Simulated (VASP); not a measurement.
# AlSbPt6: convergence with the number of MPI ranks and smearing, part 4 of 5

A convergence test on AlSbPt6: the number of MPI ranks and smearing. The series runs use r2SCAN, on a cell relaxed with PBE. The cell is invented: it takes the structure of a Materials Project entry for AlPt3 (space group 221 there), with some of its atoms replaced by other elements, volume scaled by an estimate. It may not be a known or stable phase.

VASP 6.6.1, plane waves and PAW; the level of theory is named at each step.

Still holding for the runs below: The k-mesh is coarse for a metal.

So far. Step 12 (Smearing: ISMEAR = 0, SIGMA = 0.2): Against the run before the energy at zero width moves by +0.29 meV an atom and the pressure by +0.03 GPa, after 14 cycles in 54 s. The entropy term T·S comes to 7.71 meV an atom in size.

### Step 13. Smearing: ISMEAR = 0, SIGMA = 0.5

Level of this step: r2SCAN; plane waves and PAW (Pt, Sb, Al); invented cell (VASP).

The input, INCAR:

```
SYSTEM = AlSbPt6
PREC = Accurate
ENCUT = 400
EDIFF = 1E-06
NELM = 100
ISMEAR = 0
SIGMA = 0.5
LREAL = .FALSE.
ALGO = Normal
METAGGA = R2SCAN
LASPH = .TRUE.
NBANDS = 42
LORBIT = 11
LWAVE = .FALSE.
LCHARG = .FALSE.
KPAR = 8
ISIF = 2
```

The input, POSCAR:

```
AlSbPt6
1.0
    5.6679388831      0.0000000000      0.0000000000
    0.0000000000      5.6679388831      0.0000000000
    0.0000000000      0.0000000000      3.9913207926
Pt Sb Al
6 1 1
Direct
    0.7411068907      0.7411068907      0.5000000000
    0.2588931093      0.2588931093      0.5000000000
    0.0000000000      0.5000000000      0.0000000000
    0.5000000000      0.0000000000      0.0000000000
    0.7411068907      0.2588931093      0.5000000000
    0.2588931093      0.7411068907      0.5000000000
    0.0000000000      0.0000000000      0.0000000000
    0.5000000000      0.5000000000      0.0000000000
```

The input, KPOINTS:

```
Automatic mesh
0
Gamma
4 4 6
0 0 0
```

PAW data sets: Pt, Sb and Al (PBE family, release 64).

Started as:

```console
mpirun -np 8 vasp_std
```

The program printed:

```text
[... set-up lines as in an earlier step ...]
 entering main loop
       N       E                     dE             d eps       ncg     rms          rms(c)
DAV:   1     0.422114740594E+02    0.42211E+02   -0.28699E+04  2024   0.125E+03
DAV:   2    -0.349384002317E+03   -0.39160E+03   -0.37270E+03  2272   0.286E+02
DAV:   3    -0.365419494847E+03   -0.16035E+02   -0.15581E+02  2366   0.541E+01
DAV:   4    -0.365717006546E+03   -0.29751E+00   -0.29658E+00  2296   0.772E+00
[...]
DAV:  12    -0.345282704491E+03   -0.16549E-04   -0.10638E-04  2196   0.560E-02    0.205E-02
DAV:  13    -0.345282701911E+03    0.25796E-05   -0.81634E-06  2256   0.211E-02    0.881E-03
DAV:  14    -0.345282701381E+03    0.53022E-06   -0.13716E-06  1238   0.718E-03
   1 F= -.34528270E+03 E0= -.34506291E+03  d E =-.439592E+00
```

It took 54 s on 8 MPI ranks of AMD EPYC 7R43, shared host; peak memory 1.9 GiB.

From OUTCAR (step 13):

```text
  Total       -3.4278681     -3.4278681     -3.7943995      0.0000000     -0.0000000     -0.0000000
  in kB      -42.8319393    -42.8319393    -47.4118264      0.0000000     -0.0000000     -0.0000000
  external PRESSURE =     -44.3585683 kB  Pullay stress =       0.0000000 kB

 POSITION                                       TOTAL-FORCE (eV/Angst)
 -----------------------------------------------------------------------------------
      4.20055      4.20055      1.99566         0.016777      0.016777     -0.000000
      1.46739      1.46739      1.99566        -0.016777     -0.016777      0.000000
      0.00000      2.83397      0.00000         0.000000     -0.000000     -0.000000
      2.83397      0.00000      0.00000         0.000000     -0.000000     -0.000000
      4.20055      1.46739      1.99566         0.016777     -0.016777      0.000000
      1.46739      4.20055      1.99566        -0.016777      0.016777     -0.000000
      0.00000      0.00000      0.00000         0.000000     -0.000000     -0.000000
      2.83397      2.83397      0.00000         0.000000     -0.000000     -0.000000
 -----------------------------------------------------------------------------------
    total drift:                                0.000000      0.000000      0.000000

  FREE ENERGIE OF THE ION-ELECTRON SYSTEM (eV)
  ---------------------------------------------------
  free  energy   TOTEN  =      -345.2827013807 eV

  energy  without entropy=     -344.8431091081  energy(sigma->0) =     -345.06290524

[... 2 parts as in an earlier step ...]

[... 1 further part left out ...]
[key lines of the parts left out:]
E-fermi :  10.9159
```

Against the run before the energy at zero width moves by +1.47 meV an atom and the pressure by +0.34 GPa, after 14 cycles in 54 s. The entropy term T·S comes to 54.95 meV an atom in size.

### Step 14. Smearing: ISMEAR = 2, SIGMA = 0.01

INCAR: that of step 13 with these lines changed.

```diff
@@ -5,4 +5,4 @@
 NELM = 100
-ISMEAR = 0
-SIGMA = 0.5
+ISMEAR = 2
+SIGMA = 0.01
 LREAL = .FALSE.
```

POSCAR is that of step 13.

KPOINTS is that of step 13.

Started as:

```console
mpirun -np 8 vasp_std
```

The program printed:

```text
[... set-up lines as in an earlier step ...]
 entering main loop
       N       E                     dE             d eps       ncg     rms          rms(c)
DAV:   1     0.423596120358E+02    0.42360E+02   -0.28699E+04  2024   0.125E+03
DAV:   2    -0.349140718793E+03   -0.39150E+03   -0.37262E+03  2272   0.286E+02
DAV:   3    -0.365166179639E+03   -0.16025E+02   -0.15604E+02  2366   0.541E+01
DAV:   4    -0.365464013703E+03   -0.29783E+00   -0.29699E+00  2296   0.773E+00
[...]
DAV:  12    -0.345077821404E+03   -0.13830E-04   -0.82203E-05  2190   0.484E-02    0.190E-02
DAV:  13    -0.345077819584E+03    0.18203E-05   -0.61077E-06  2244   0.170E-02    0.831E-03
DAV:  14    -0.345077818715E+03    0.86824E-06   -0.10112E-06  1158   0.650E-03
   1 F= -.34507782E+03 E0= -.34507780E+03  d E =-.629630E-04
```

It took 53 s on 8 MPI ranks; peak memory 1.9 GiB.

OUTCAR, selected parts (step 14):

```text
  Total       -3.8819886     -3.8819886     -3.7848720      0.0000000      0.0000000     -0.0000000
  in kB      -48.5062710    -48.5062710    -47.2927778      0.0000000      0.0000000     -0.0000000
  external PRESSURE =     -48.1017732 kB  Pullay stress =       0.0000000 kB

 POSITION                                       TOTAL-FORCE (eV/Angst)
 -----------------------------------------------------------------------------------
      4.20055      4.20055      1.99566         0.048890      0.048890     -0.000000
      1.46739      1.46739      1.99566        -0.048890     -0.048890     -0.000000
      0.00000      2.83397      0.00000         0.000000     -0.000000     -0.000000
      2.83397      0.00000      0.00000         0.000000     -0.000000     -0.000000
      4.20055      1.46739      1.99566         0.048890     -0.048890     -0.000000
      1.46739      4.20055      1.99566        -0.048890      0.048890      0.000000
      0.00000      0.00000      0.00000         0.000000     -0.000000     -0.000000
      2.83397      2.83397      0.00000         0.000000     -0.000000     -0.000000
 -----------------------------------------------------------------------------------
    total drift:                                0.000000      0.000000      0.000000

  FREE ENERGIE OF THE ION-ELECTRON SYSTEM (eV)
  ---------------------------------------------------
  free  energy   TOTEN  =      -345.0778187155 eV

  energy  without entropy=     -345.0777557525  energy(sigma->0) =     -345.07780297

[... 2 parts as in an earlier step ...]

[... 1 further part left out ...]
[key lines of the parts left out:]
E-fermi :  10.9148
```

Against the first of the series the energy at zero width moves by +0.01 meV an atom while the pressure stays within 0.01 GPa, after 14 cycles in 53 s. The entropy term T·S comes to 0.01 meV an atom in size.

### Step 15. Smearing: ISMEAR = 2, SIGMA = 0.05

INCAR: that of step 14 with these lines changed.

```diff
@@ -6,3 +6,3 @@
 ISMEAR = 2
-SIGMA = 0.01
+SIGMA = 0.05
 LREAL = .FALSE.
```

POSCAR is that of step 14.

KPOINTS is that of step 14.

Started as:

```console
mpirun -np 8 vasp_std
```

The program printed:

```text
[... set-up lines as in an earlier step ...]
 entering main loop
       N       E                     dE             d eps       ncg     rms          rms(c)
DAV:   1     0.423591397924E+02    0.42359E+02   -0.28699E+04  2024   0.125E+03
DAV:   2    -0.349140980769E+03   -0.39150E+03   -0.37261E+03  2272   0.286E+02
DAV:   3    -0.365166491448E+03   -0.16026E+02   -0.15600E+02  2366   0.541E+01
DAV:   4    -0.365464156304E+03   -0.29766E+00   -0.29677E+00  2296   0.772E+00
[...]
DAV:  12    -0.345077992725E+03   -0.13087E-04   -0.80304E-05  2202   0.479E-02    0.186E-02
DAV:  13    -0.345077990817E+03    0.19085E-05   -0.60829E-06  2250   0.171E-02    0.800E-03
DAV:  14    -0.345077990022E+03    0.79477E-06   -0.10169E-06  1166   0.644E-03
   1 F= -.34507799E+03 E0= -.34507805E+03  d E =0.245895E-03
```

The job ended after 53 s (8 MPI ranks; peak memory 1.9 GiB).

Parts of OUTCAR (step 15):

```text
  Total       -3.8905929     -3.8905929     -3.7640987      0.0000000      0.0000000     -0.0000000
  in kB      -48.6137838    -48.6137838    -47.0332113      0.0000000      0.0000000     -0.0000000
  external PRESSURE =     -48.0869263 kB  Pullay stress =       0.0000000 kB

 POSITION                                       TOTAL-FORCE (eV/Angst)
 -----------------------------------------------------------------------------------
      4.20055      4.20055      1.99566         0.048324      0.048324     -0.000000
      1.46739      1.46739      1.99566        -0.048324     -0.048324     -0.000000
      0.00000      2.83397      0.00000        -0.000000      0.000000     -0.000000
      2.83397      0.00000      0.00000        -0.000000      0.000000     -0.000000
      4.20055      1.46739      1.99566         0.048324     -0.048324     -0.000000
      1.46739      4.20055      1.99566        -0.048324      0.048324      0.000000
      0.00000      0.00000      0.00000        -0.000000      0.000000     -0.000000
      2.83397      2.83397      0.00000        -0.000000      0.000000     -0.000000
 -----------------------------------------------------------------------------------
    total drift:                                0.000000      0.000000      0.000000

  FREE ENERGIE OF THE ION-ELECTRON SYSTEM (eV)
  ---------------------------------------------------
  free  energy   TOTEN  =      -345.0779900220 eV

  energy  without entropy=     -345.0782359173  energy(sigma->0) =     -345.07805150

[... 2 parts as in an earlier step ...]

[... 1 further part left out ...]
[key lines of the parts left out:]
E-fermi :  10.9065
```

Against the run before the energy at zero width moves by -0.03 meV an atom while the pressure stays within 0.01 GPa, after 14 cycles in 53 s. The entropy term T·S comes to 0.03 meV an atom in size.

### Step 16. Smearing: ISMEAR = 2, SIGMA = 0.1

INCAR: that of step 15 with these lines changed.

```diff
@@ -6,3 +6,3 @@
 ISMEAR = 2
-SIGMA = 0.05
+SIGMA = 0.1
 LREAL = .FALSE.
```

POSCAR is that of step 15.

KPOINTS is that of step 15.

Started as:

```console
mpirun -np 8 vasp_std
```

The program printed:

```text
[... set-up lines as in an earlier step ...]
 entering main loop
       N       E                     dE             d eps       ncg     rms          rms(c)
DAV:   1     0.423590752480E+02    0.42359E+02   -0.28699E+04  2024   0.125E+03
DAV:   2    -0.349140927300E+03   -0.39150E+03   -0.37263E+03  2272   0.286E+02
DAV:   3    -0.365168962170E+03   -0.16028E+02   -0.15597E+02  2366   0.541E+01
DAV:   4    -0.365466517338E+03   -0.29756E+00   -0.29668E+00  2296   0.772E+00
[...]
DAV:  12    -0.345077422873E+03   -0.12348E-04   -0.82613E-05  2230   0.537E-02    0.200E-02
DAV:  13    -0.345077420174E+03    0.26996E-05   -0.86351E-06  2270   0.225E-02    0.727E-03
DAV:  14    -0.345077419739E+03    0.43437E-06   -0.12654E-06  1202   0.665E-03
   1 F= -.34507742E+03 E0= -.34507776E+03  d E =0.135962E-02
```

Elapsed: 54 s, on 8 MPI ranks; peak memory 1.9 GiB.

OUTCAR, selected parts (step 16):

```text
  Total       -3.8775072     -3.8775072     -3.8014832      0.0000000      0.0000000     -0.0000000
  in kB      -48.4502747    -48.4502747    -47.5003387      0.0000000      0.0000000     -0.0000000
  external PRESSURE =     -48.1336294 kB  Pullay stress =       0.0000000 kB

 POSITION                                       TOTAL-FORCE (eV/Angst)
 -----------------------------------------------------------------------------------
      4.20055      4.20055      1.99566         0.049148      0.049148     -0.000000
      1.46739      1.46739      1.99566        -0.049148     -0.049148     -0.000000
      0.00000      2.83397      0.00000        -0.000000      0.000000     -0.000000
      2.83397      0.00000      0.00000        -0.000000      0.000000     -0.000000
      4.20055      1.46739      1.99566         0.049148     -0.049148      0.000000
      1.46739      4.20055      1.99566        -0.049148      0.049148     -0.000000
      0.00000      0.00000      0.00000        -0.000000      0.000000     -0.000000
      2.83397      2.83397      0.00000        -0.000000      0.000000     -0.000000
 -----------------------------------------------------------------------------------
    total drift:                                0.000000      0.000000      0.000000

  FREE ENERGIE OF THE ION-ELECTRON SYSTEM (eV)
  ---------------------------------------------------
  free  energy   TOTEN  =      -345.0774197393 eV

  energy  without entropy=     -345.0787793544  energy(sigma->0) =     -345.07775964

[... 2 parts as in an earlier step ...]

[... 1 further part left out ...]
[key lines of the parts left out:]
E-fermi :  10.8995
```

Against the run before the energy at zero width moves by +0.04 meV an atom while the pressure stays within 0.01 GPa, after 14 cycles in 54 s. The entropy term T·S comes to 0.17 meV an atom in size.

### Step 17. Smearing: ISMEAR = 2, SIGMA = 0.2

INCAR: that of step 16 with these lines changed.

```diff
@@ -6,3 +6,3 @@
 ISMEAR = 2
-SIGMA = 0.1
+SIGMA = 0.2
 LREAL = .FALSE.
```

POSCAR is that of step 16.

KPOINTS is that of step 16.

Started as:

```console
mpirun -np 8 vasp_std
```

The program printed:

```text
[... set-up lines as in an earlier step ...]
 entering main loop
       N       E                     dE             d eps       ncg     rms          rms(c)
DAV:   1     0.423574901475E+02    0.42357E+02   -0.28699E+04  2024   0.125E+03
DAV:   2    -0.349142497134E+03   -0.39150E+03   -0.37265E+03  2272   0.286E+02
DAV:   3    -0.365171917158E+03   -0.16029E+02   -0.15599E+02  2366   0.541E+01
DAV:   4    -0.365469497734E+03   -0.29758E+00   -0.29669E+00  2296   0.772E+00
[...]
DAV:  12    -0.345076039889E+03   -0.13625E-04   -0.95889E-05  2190   0.550E-02    0.206E-02
DAV:  13    -0.345076037298E+03    0.25916E-05   -0.90977E-06  2256   0.223E-02    0.749E-03
DAV:  14    -0.345076036876E+03    0.42131E-06   -0.12748E-06  1188   0.707E-03
   1 F= -.34507604E+03 E0= -.34507653E+03  d E =0.198424E-02
```

Wall time 54 s (8 MPI ranks); peak memory 1.9 GiB.

OUTCAR, selected parts (step 17):

```text
  Total       -3.8862222     -3.8862222     -3.7935960      0.0000000      0.0000000      0.0000000
  in kB      -48.5591700    -48.5591700    -47.4017861      0.0000000      0.0000000      0.0000000
  external PRESSURE =     -48.1733754 kB  Pullay stress =       0.0000000 kB

 POSITION                                       TOTAL-FORCE (eV/Angst)
 -----------------------------------------------------------------------------------
      4.20055      4.20055      1.99566         0.054521      0.054521     -0.000000
      1.46739      1.46739      1.99566        -0.054521     -0.054521      0.000000
      0.00000      2.83397      0.00000         0.000000      0.000000     -0.000000
      2.83397      0.00000      0.00000         0.000000      0.000000     -0.000000
      4.20055      1.46739      1.99566         0.054521     -0.054521      0.000000
      1.46739      4.20055      1.99566        -0.054521      0.054521     -0.000000
      0.00000      0.00000      0.00000         0.000000      0.000000     -0.000000
      2.83397      2.83397      0.00000         0.000000      0.000000     -0.000000
 -----------------------------------------------------------------------------------
    total drift:                                0.000000      0.000000      0.000000

  FREE ENERGIE OF THE ION-ELECTRON SYSTEM (eV)
  ---------------------------------------------------
  free  energy   TOTEN  =      -345.0760368764 eV

  energy  without entropy=     -345.0780211136  energy(sigma->0) =     -345.07653294

[... 2 parts as in an earlier step ...]

[... 1 further part left out ...]
[key lines of the parts left out:]
E-fermi :  10.9071
```

Against the run before the energy at zero width moves by +0.15 meV an atom while the pressure stays within 0.01 GPa, after 14 cycles in 54 s. The entropy term T·S comes to 0.25 meV an atom in size.

### Step 18. Smearing: ISMEAR = 2, SIGMA = 0.5

INCAR: that of step 17 with these lines changed.

```diff
@@ -6,3 +6,3 @@
 ISMEAR = 2
-SIGMA = 0.2
+SIGMA = 0.5
 LREAL = .FALSE.
```

POSCAR is that of step 17.

KPOINTS is that of step 17.

Started as:

```console
mpirun -np 8 vasp_std
```

The program printed:

```text
[... set-up lines as in an earlier step ...]
 entering main loop
       N       E                     dE             d eps       ncg     rms          rms(c)
DAV:   1     0.423489667298E+02    0.42349E+02   -0.28699E+04  2024   0.125E+03
DAV:   2    -0.349149194525E+03   -0.39150E+03   -0.37267E+03  2272   0.286E+02
DAV:   3    -0.365166309666E+03   -0.16017E+02   -0.15588E+02  2366   0.541E+01
DAV:   4    -0.365463520151E+03   -0.29721E+00   -0.29629E+00  2296   0.772E+00
[...]
DAV:  12    -0.345067856841E+03   -0.13803E-04   -0.92220E-05  2224   0.588E-02    0.220E-02
DAV:  13    -0.345067853752E+03    0.30895E-05   -0.10062E-05  2286   0.247E-02    0.740E-03
DAV:  14    -0.345067853377E+03    0.37532E-06   -0.14378E-06  1228   0.710E-03
   1 F= -.34506785E+03 E0= -.34507155E+03  d E =0.147862E-01
```

The job ended after 54 s (8 MPI ranks; peak memory 1.9 GiB; 7.1 min of CPU time).

Parts of OUTCAR (step 18):

```text
  Total       -3.8775778     -3.8775778     -3.9535895      0.0000000      0.0000000      0.0000000
  in kB      -48.4511572    -48.4511572    -49.4009391      0.0000000      0.0000000      0.0000000
  external PRESSURE =     -48.7677512 kB  Pullay stress =       0.0000000 kB

 POSITION                                       TOTAL-FORCE (eV/Angst)
 -----------------------------------------------------------------------------------
      4.20055      4.20055      1.99566         0.050373      0.050373     -0.000000
      1.46739      1.46739      1.99566        -0.050373     -0.050373     -0.000000
      0.00000      2.83397      0.00000         0.000000     -0.000000     -0.000000
      2.83397      0.00000      0.00000         0.000000     -0.000000     -0.000000
      4.20055      1.46739      1.99566         0.050373     -0.050373     -0.000000
      1.46739      4.20055      1.99566        -0.050373      0.050373      0.000000
      0.00000      0.00000      0.00000         0.000000     -0.000000     -0.000000
      2.83397      2.83397      0.00000         0.000000     -0.000000     -0.000000
 -----------------------------------------------------------------------------------
    total drift:                                0.000000      0.000000      0.000000

  FREE ENERGIE OF THE ION-ELECTRON SYSTEM (eV)
  ---------------------------------------------------
  free  energy   TOTEN  =      -345.0678533767 eV

  energy  without entropy=     -345.0826396041  energy(sigma->0) =     -345.07154993

[... 2 parts as in an earlier step ...]

[... 1 further part left out ...]
[key lines of the parts left out:]
E-fermi :  10.9033
```

Against the run before the energy at zero width moves by +0.62 meV an atom and the pressure by -0.06 GPa, after 14 cycles in 54 s. The entropy term T·S comes to 1.85 meV an atom in size.

[end of part 4 of 5]

[Lines on the potential files, build, host, timing and source positions are cut from VASP's logs without a mark.]

[Logs are printed without paths, hosts, clocks, repeated set-up lines and the standing remarks that a program may print on its own settings, such as how far it seeks lower states.]

[Hosts, paths, dates, database ids (printed as entryN), source tags and the programs' standing remarks are cut or masked in the printed files.]

[A measured line is paired with the nearest computed mode of its activity, which favours agreement.]

[In band tables of VASP the shares of atoms and orbitals are scaled to a sum of 1 inside the atoms' spheres.]
